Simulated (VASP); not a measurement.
# YPt2 (Fd-3m) in VASP: single point with r2SCAN

Aim: the single point of YPt2 with r2SCAN.

All numbers are computed with VASP 6.6.1; they aren't measurements. Logs are shortened: lines on timing, memory, paths and dates and some standing lists are left out, and cuts for length are marked.

### Step 1. The structure

Symmetry: Fd-3m, No. 227, cubic system. Conventional cell: a = 7.647 Å, b = 7.647 Å, c = 7.647 Å, α = 90.00°, β = 90.00°, γ = 90.00°. Around Y (site symmetry -43m) lie 12 Pt at 3.17 Å and 4 Y at 3.31 Å. Around Pt (site symmetry -3m) lie 6 Pt at 2.70 Å.

The cell comes from a database or a generator and needn't be the stable form of this composition.

### Step 2. Single point, r2SCAN

File POSCAR:

```
YPt2
1.0
    0.0000000000      3.8235971088      3.8235971088
    3.8235971088      0.0000000000      3.8235971088
    3.8235971088      3.8235971088      0.0000000000
Y Pt
2 4
Direct
    0.5000000000      0.5000000000      0.5000000000
    0.7500000000      0.7500000000      0.7500000000
    0.6250000000      0.1250000000      0.1250000000
    0.1250000000      0.1250000000      0.1250000000
    0.1250000000      0.1250000000      0.6250000000
    0.1250000000      0.6250000000      0.1250000000
```

File INCAR.step1:

```
SYSTEM = YPt2
PREC     = Accurate       ! precision mode
ENCUT    = 520            ! plane-wave cutoff, eV
ISMEAR   = 0              ! smearing method
SIGMA    = 0.1            ! smearing width, eV
LREAL    = .FALSE.        ! projectors in reciprocal space
LASPH    = .TRUE.         ! aspherical terms in the spheres
NELM     = 100            ! most SCF steps
NBANDS   = 40             ! bands
GGA      = PE             ! functional
ALGO     = Normal         ! electronic algorithm
EDIFF    = 1E-4           ! SCF threshold, eV
LWAVE    = .TRUE.         ! write WAVECAR
LCHARG   = .FALSE.        ! write CHGCAR
```

File INCAR.step2:

```
SYSTEM = YPt2
PREC     = Accurate       ! precision mode
ENCUT    = 520            ! plane-wave cutoff, eV
EDIFF    = 1E-6           ! SCF threshold, eV
ISMEAR   = 0              ! smearing method
SIGMA    = 0.1            ! smearing width, eV
LREAL    = .FALSE.        ! projectors in reciprocal space
LASPH    = .TRUE.         ! aspherical terms in the spheres
NELM     = 100            ! most SCF steps
ALGO     = Normal         ! electronic algorithm
ISIF     = 2              ! what is computed and relaxed
LWAVE    = .FALSE.        ! write WAVECAR
LCHARG   = .FALSE.        ! write CHGCAR
METAGGA  = R2SCAN         ! meta-GGA
LMIXTAU  = .TRUE.       
NBANDS   = 40             ! bands
ISTART   = 1
```

File KPOINTS:

```
Automatic mesh
0
G
  8 8 8
  0 0 0
```

Potentials or basis: VASP PAW PBE potentials, release 64 (Y_sv, Pt).

Launch:

```bash
cat potpaw_PBE.64/Y_sv/POTCAR potpaw_PBE.64/Pt/POTCAR > POTCAR
cp INCAR.step1 INCAR
mpirun -np 1 vasp_std > vasp.out
cp INCAR.step2 INCAR
mpirun -np 1 vasp_std > vasp.out
```

OUTCAR:

```text
SYSTEM = YPt2
   PREC = Accurate
   ENCUT = 520
   EDIFF = 1E-6
   ISMEAR = 0
   LREAL = .FALSE.
   LASPH = .TRUE.
   NELM = 100
   ISIF = 2
   METAGGA = R2SCAN
   ISTART = 1

 ion  position               nearest neighbor table
   1  0.500  0.500  0.500-   4 3.17   5 3.17   6 3.17   3 3.17   4 3.17   5 3.17   3 3.17   4 3.17
                             6 3.17   3 3.17   5 3.17   6 3.17   2 3.31   2 3.31   2 3.31   2 3.31
   2  0.750  0.750  0.750-   3 3.17   5 3.17   6 3.17   3 3.17   4 3.17   6 3.17   3 3.17   4 3.17
                             5 3.17   4 3.17   5 3.17   6 3.17   1 3.31   1 3.31   1 3.31   1 3.31
   3  0.625  0.125  0.125-   4 2.70   5 2.70   6 2.70   4 2.70   5 2.70   6 2.70   2 3.17   1 3.17
                             1 3.17   2 3.17   2 3.17   1 3.17
   4  0.125  0.125  0.125-   3 2.70   5 2.70   6 2.70   5 2.70   6 2.70   3 2.70   1 3.17   2 3.17
                             1 3.17   2 3.17   1 3.17   2 3.17
   5  0.125  0.125  0.625-   4 2.70   3 2.70   4 2.70   6 2.70   6 2.70   3 2.70   1 3.17   2 3.17
                             1 3.17   2 3.17   1 3.17   2 3.17
   6  0.125  0.625  0.125-   4 2.70   5 2.70   3 2.70   4 2.70   5 2.70   3 2.70   2 3.17   1 3.17
                             2 3.17   2 3.17   1 3.17   1 3.17

  LATTYP: Found a face centered cubic cell.
 ALAT       =     7.6471942176

  Lattice vectors:

 A1 = (   0.0000000000,   3.8235971088,   3.8235971088)
 A2 = (   3.8235971088,   0.0000000000,   3.8235971088)
 A3 = (   3.8235971088,   3.8235971088,   0.0000000000)

Analysis of symmetry for initial positions (statically):
=====================================================================
 Subroutine PRICEL returns:
 Original cell was already a primitive cell.

 Routine SETGRP: Setting up the symmetry group for a
 face centered cubic supercell.

 Subroutine GETGRP returns: Found 48 space group operations
 (whereof 24 operations were pure point group operations)
 out of a pool of 48 trial point group operations.

The static configuration has the point symmetry T_d .
 The point group associated with its full space group is O_h .

Analysis of symmetry for dynamics (positions and initial velocities):
=====================================================================
 Subroutine PRICEL returns:
 Original cell was already a primitive cell.

 Routine SETGRP: Setting up the symmetry group for a
 face centered cubic supercell.

 Subroutine GETGRP returns: Found 48 space group operations
 (whereof 24 operations were pure point group operations)
 out of a pool of 48 trial point group operations.

The dynamic configuration has the point symmetry T_d .
 The point group associated with its full space group is O_h .

 Subroutine INISYM returns: Found 48 space group operations
 (whereof 24 operations are pure point group operations),
 and found     1 'primitive' translations

----------------------------------------------------------------------------------------

                                     Primitive cell

  volume of cell :     111.8012

  direct lattice vectors                    reciprocal lattice vectors
     0.000000000  3.823597109  3.823597109    -0.130766915  0.130766915  0.130766915
     3.823597109  0.000000000  3.823597109     0.130766915 -0.130766915  0.130766915
     3.823597109  3.823597109  0.000000000     0.130766915  0.130766915 -0.130766915

  length of vectors
     5.407382888  5.407382888  5.407382888     0.226494942  0.226494942  0.226494942

  position of ions in fractional coordinates (direct lattice)
     0.500000000  0.500000000  0.500000000
     0.750000000  0.750000000  0.750000000
     0.625000000  0.125000000  0.125000000
     0.125000000  0.125000000  0.125000000
     0.125000000  0.125000000  0.625000000
     0.125000000  0.625000000  0.125000000

  ion indices of the primitive-cell ions
   primitive index   ion index
                 1           1
                 2           2
                 3           3
                 4           4
                 5           5
                 6           6

----------------------------------------------------------------------------------------

 KPOINTS: Automatic mesh

Automatic generation of k-mesh.
 Grid dimensions read from file:
 generate k-points for:    8    8    8

 Generating k-lattice:

  Cartesian coordinates                     Fractional coordinates (reciprocal lattice)
    -0.016345864  0.016345864  0.016345864     0.125000000  0.000000000  0.000000000
     0.016345864 -0.016345864  0.016345864     0.000000000  0.125000000  0.000000000
     0.016345864  0.016345864 -0.016345864     0.000000000  0.000000000  0.125000000

  Length of vectors
     0.028311868  0.028311868  0.028311868

  Shift w.r.t. Gamma in fractional coordinates (k-lattice)
     0.000000000  0.000000000  0.000000000

 Subroutine IBZKPT returns following result:
 ===========================================

 Found     29 irreducible k-points:

 Following reciprocal coordinates:
            Coordinates               Weight
  0.000000  0.000000  0.000000      1.000000
  0.125000  0.000000  0.000000      8.000000
  0.250000  0.000000  0.000000      8.000000
  0.375000  0.000000  0.000000      8.000000
  0.500000  0.000000  0.000000      4.000000
  0.125000  0.125000  0.000000      6.000000
[... 16 lines left out ...]
  0.500000  0.250000  0.125000     48.000000
 -0.375000  0.250000  0.125000     24.000000
 [... further k-points ...]
   k-points           NKPTS =     29   k-points in BZ     NKDIM =     29   number of bands    NBANDS=     40
   number of dos      NEDOS =    301   number of ions     NIONS =      6
   total plane-waves  NPLWV =  64000
   dimension x,y,z NGX =    40 NGY =   40 NGZ =   40
   dimension x,y,z NGXF=    80 NGYF=   80 NGZF=   80
   ions per type =               2   4
   NGX,Y,Z   is equivalent  to a cutoff of  12.30, 12.30, 12.30 a.u.
   NGXF,Y,Z  is equivalent  to a cutoff of  24.60, 24.60, 24.60 a.u.
 SYSTEM =  YPt2
   PREC   = accura    normal or accurate (medium, high low for compatibility)
   ISTART =      1    job   : 0-new  1-cont  2-samecut
   ICHARG =      0    charge: 1-file 2-atom 10-const
   ISPIN  =      1    spin polarized calculation?
   LNONCOLLINEAR =      F non collinear calculations
   LSORBIT =      F    spin-orbit coupling
   LASPH  =      T    aspherical Exc in radial PAW
   ENCUT  =  520.0 eV  38.22 Ry    6.18 a.u.  10.05 10.05 10.05*2*pi/ulx,y,z
   NELM   =    100;   NELMIN=  2; NELMDL=  0     # of ELM steps
   EDIFF  = 0.1E-05   stopping-criterion for ELM
   LREAL  =      F    real-space projection
   EDIFFG = 0.1E-04   stopping-criterion for IOM
   NSW    =      0    number of steps for IOM
   IBRION =     -1    ionic relax: 0-MD 1-quasi-New 2-CG
   NFREE  =      0    steps in history (QN), initial steepest desc. (CG)
   ISIF   =      2    stress and relaxation
   ISYM   =      2    0-nonsym 1-usesym 2-fastsym
   POTIM  = 0.5000    time-step for ionic-motion
   TEBEG  =    0.0;   TEEND  =   0.0 temperature during run
   PSTRESS=    0.0 pullay stress
   NELECT =      62.0000    total number of electrons
   NUPDOWN=      -1.0000    fix difference up-down
   EMIN   =  10.00;   EMAX   =-10.00  energy-range for DOS
   EFERMI =   0.00;   METHOD = LEGACY
   ISMEAR =     0;   SIGMA  =   0.10  broadening in eV -4-tet -1-fermi 0-gaus
   EFERMI_NEDOS =   21; number of points for ismear=-14 and -15
   IALGO  =     38    algorithm
   IMIX   =      4    mixing-type and parameters
     AMIX     =   0.40;   BMIX     =  1.00
     AMIX_MAG =   1.60;   BMIX_MAG =  1.00
  volume/ion in A,a.u.               =      18.63       125.75
  Fermi-wavevector in a.u.,A,eV,Ry     =   1.345003  2.541687 24.613391  1.809033
  Thomas-Fermi vector in A             =   2.472951
   LORBIT       =      0    0 simple, 1 ext, 2 COOP (PROOUT), +10 PAW based schemes
   METAGGA = R2SCAN    functional components
   LHFCALC =     F    Hartree Fock is set to
   AEXX    =    0.0000 exact exchange contribution
   IVDW    =     0    specifies the selected vdW correction
   LEPSILON=     F    determine dielectric tensor
   LRPA    =     F    only Hartree local field effects (RPA)
 non-spin polarized calculation
 Gauss-broadening in eV      SIGMA  =   0.10
  energy-cutoff  :      520.00
  volume of cell :      111.80
 maximum number of plane-waves:      3032
   NGX = 21   NGY = 21   NGZ = 21

 number of electron      61.9999997 magnetization

 Free energy of the ion-electron system (eV)
  ---------------------------------------------------
  ext. energy  EPLUGINS =         0.00000000
  ---------------------------------------------------
  free energy    TOTEN  =      -253.69957826 eV

  energy without entropy =     -253.68613867  energy(sigma->0) =     -253.69285847

 E-fermi :   8.2276     XC(G=0): -13.0190

 val. band max:        8.2122535246   @ k =  -0.1250   0.1250   0.0000
 cond. band min:       8.2676473410   @ k =   0.5000   0.1250   0.0000
 fundamental gap:      0.0553938164
 Fermi energy:         8.2276337995

 k-point     1 :       0.0000    0.0000    0.0000
  band No.  band energies     occupation
      1     -36.3222      2.00000
      2     -36.2074      2.00000
      3     -15.7926      2.00000
      4     -15.7926      2.00000
      5     -15.7926      2.00000
      6     -15.4758      2.00000
[... 32 lines left out ...]
     39      13.3333      0.00000
     40      13.3333      0.00000

 k-point     2 :       0.1250    0.0000    0.0000
  band No.  band energies     occupation
      1     -36.3188      2.00000
      2     -36.2107      2.00000
      3     -15.7971      2.00000
      4     -15.7971      2.00000
      5     -15.7903      2.00000
      6     -15.4810      2.00000
[... 935 lines left out ...]
     39      12.1816      0.00000
     40      12.9422      0.00000

 k-point    24 :      -0.3750    0.2500    0.1250
  band No.  band energies     occupation
      1     -36.2845      2.00000
      2     -36.2446      2.00000
      3     -15.8675      2.00000
      4     -15.8360      2.00000
      5     -15.7251      2.00000
      6     -15.5482      2.00000
[... 32 lines left out ...]
     39      12.2864      0.00000
     40      12.8989      0.00000

 [... further k-points ...]

------------------------ aborting loop because EDIFF is reached ----------------------------------------

  FORCE on cell =-STRESS in cart. coord.  units (eV):
  Direction    XX          YY          ZZ          XY          YZ          ZX
  --------------------------------------------------------------------------------------
  -------------------------------------------------------------------------------------
  Total        0.1412085      0.1412085      0.1412085      0.0000000     -0.0000000      0.0000000
  in kB        2.0236013      2.0236013      2.0236013      0.0000000     -0.0000000      0.0000000
  external PRESSURE =       2.0236013 kB  Pullay stress =       0.0000000 kB

 VOLUME and BASIS-vectors are now :
 -----------------------------------------------------------------------------
  energy-cutoff  :      520.00
  volume of cell :      111.80
      direct lattice vectors                 reciprocal lattice vectors
     0.000000000  3.823597109  3.823597109    -0.130766915  0.130766915  0.130766915
     3.823597109  0.000000000  3.823597109     0.130766915 -0.130766915  0.130766915
     3.823597109  3.823597109  0.000000000     0.130766915  0.130766915 -0.130766915

 POSITION                                       TOTAL-FORCE (eV/Angst)
 -----------------------------------------------------------------------------------
      3.82360      3.82360      3.82360        -0.000000     -0.000000     -0.000000
      5.73540      5.73540      5.73540         0.000000      0.000000      0.000000
      0.95590      2.86770      2.86770        -0.000000      0.000000      0.000000
      0.95590      0.95590      0.95590        -0.000000      0.000000      0.000000
      2.86770      2.86770      0.95590        -0.000000      0.000000      0.000000
      2.86770      0.95590      2.86770        -0.000000      0.000000      0.000000
 -----------------------------------------------------------------------------------
    total drift:                                0.000000     -0.000000      0.000000

  FREE ENERGIE OF THE ION-ELECTRON SYSTEM (eV)
  ---------------------------------------------------
  free  energy   TOTEN  =      -253.6995782627 eV

  energy  without entropy=     -253.6861386726  energy(sigma->0) =     -253.69285847
```

Run time: 8.4 min. Hardware: 1 thread of Intel Xeon Platinum 8488C (Sapphire Rapids), shared host; peak memory 0.33 GiB.

What came out:

| Item | Value |
| --- | --- |
| Free energy | -253.6996 eV |
| Pressure | 0.2 GPa |
| Band gap on the k mesh | none (metal or under the smearing width) |

Caveat: the PAW data sets were made with another functional, which shifts forces and pressure a little.
